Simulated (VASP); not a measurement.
Set up this calculation in VASP 6.6.1, as the native input.

* Task: md scan
* Functional: PBEsol
* Potentials or basis: VASP PAW PBE potentials, release 64 (Na_pv, H)
* Cutoff: 340 eV
* k mesh: 7 × 7 × 7
* Occupations: gaussian, width 0.03 eV
* Spin: no spin polarisation
* Mode name: optical mode at Gamma along [111]
* Step ang: 0.02
* Start ang: -0.08
* Mode mass amu: 0.96566
* Ladder: scan
* Ladder role: point
* Ladder axis: k_mesh
* Ladder value: 7 × 7 × 7
* Further INCAR settings: ALGO = Normal; EDIFF = 1e-07; ISYM = 0; IBRION = 0; POTIM = 1; NSW = 9

The structure of NaH lies in POSCAR:

```
NaH
1.0
    2.9551240000      0.0000000000      0.0000000000
    0.0000000000      2.9551240000      0.0000000000
    0.0000000000      0.0000000000      2.9551240000
Na H
1 1
Direct
   -0.0006565130     -0.0006565130     -0.0006565130
    0.5149732953      0.5149732953      0.5149732953

    0.0004850193   0.0004850193   0.0004850193
   -0.0110619861  -0.0110619861  -0.0110619861
```

The cell comes from a database or a generator and needn't be the stable form of this composition.

These files were run (other wordings do the same):

INCAR

```
SYSTEM = NaH
GGA = PS ; PREC = Accurate
ENCUT = 340 ; EDIFF = 1E-7
ALGO = Normal ; LREAL = .FALSE.
LASPH = .TRUE. ; ISMEAR = 0
SIGMA = 0.03 ; ISYM = 0
LWAVE = .FALSE. ; LCHARG = .FALSE.
IBRION = 0 ; SMASS = -2
POTIM = 1 ; NSW = 9
NELMIN = 4 ; KPAR = 2
```

KPOINTS

```
Automatic mesh
0
Gamma
  7 7 7
  0 0 0
```

Potentials or basis: VASP PAW PBE potentials, release 64 (Na_pv, H).

Launch:

```console
$ cat potpaw_PBE.64/Na_pv/POTCAR potpaw_PBE.64/H/POTCAR > POTCAR
$ mpirun -np 2 vasp_std > vasp.out
```

Wall time 39 s on 2 MPI ranks on AMD EPYC 7R43 64-Core Processor (Zen 3), on a shared host, peak memory 0.12 GiB a rank.
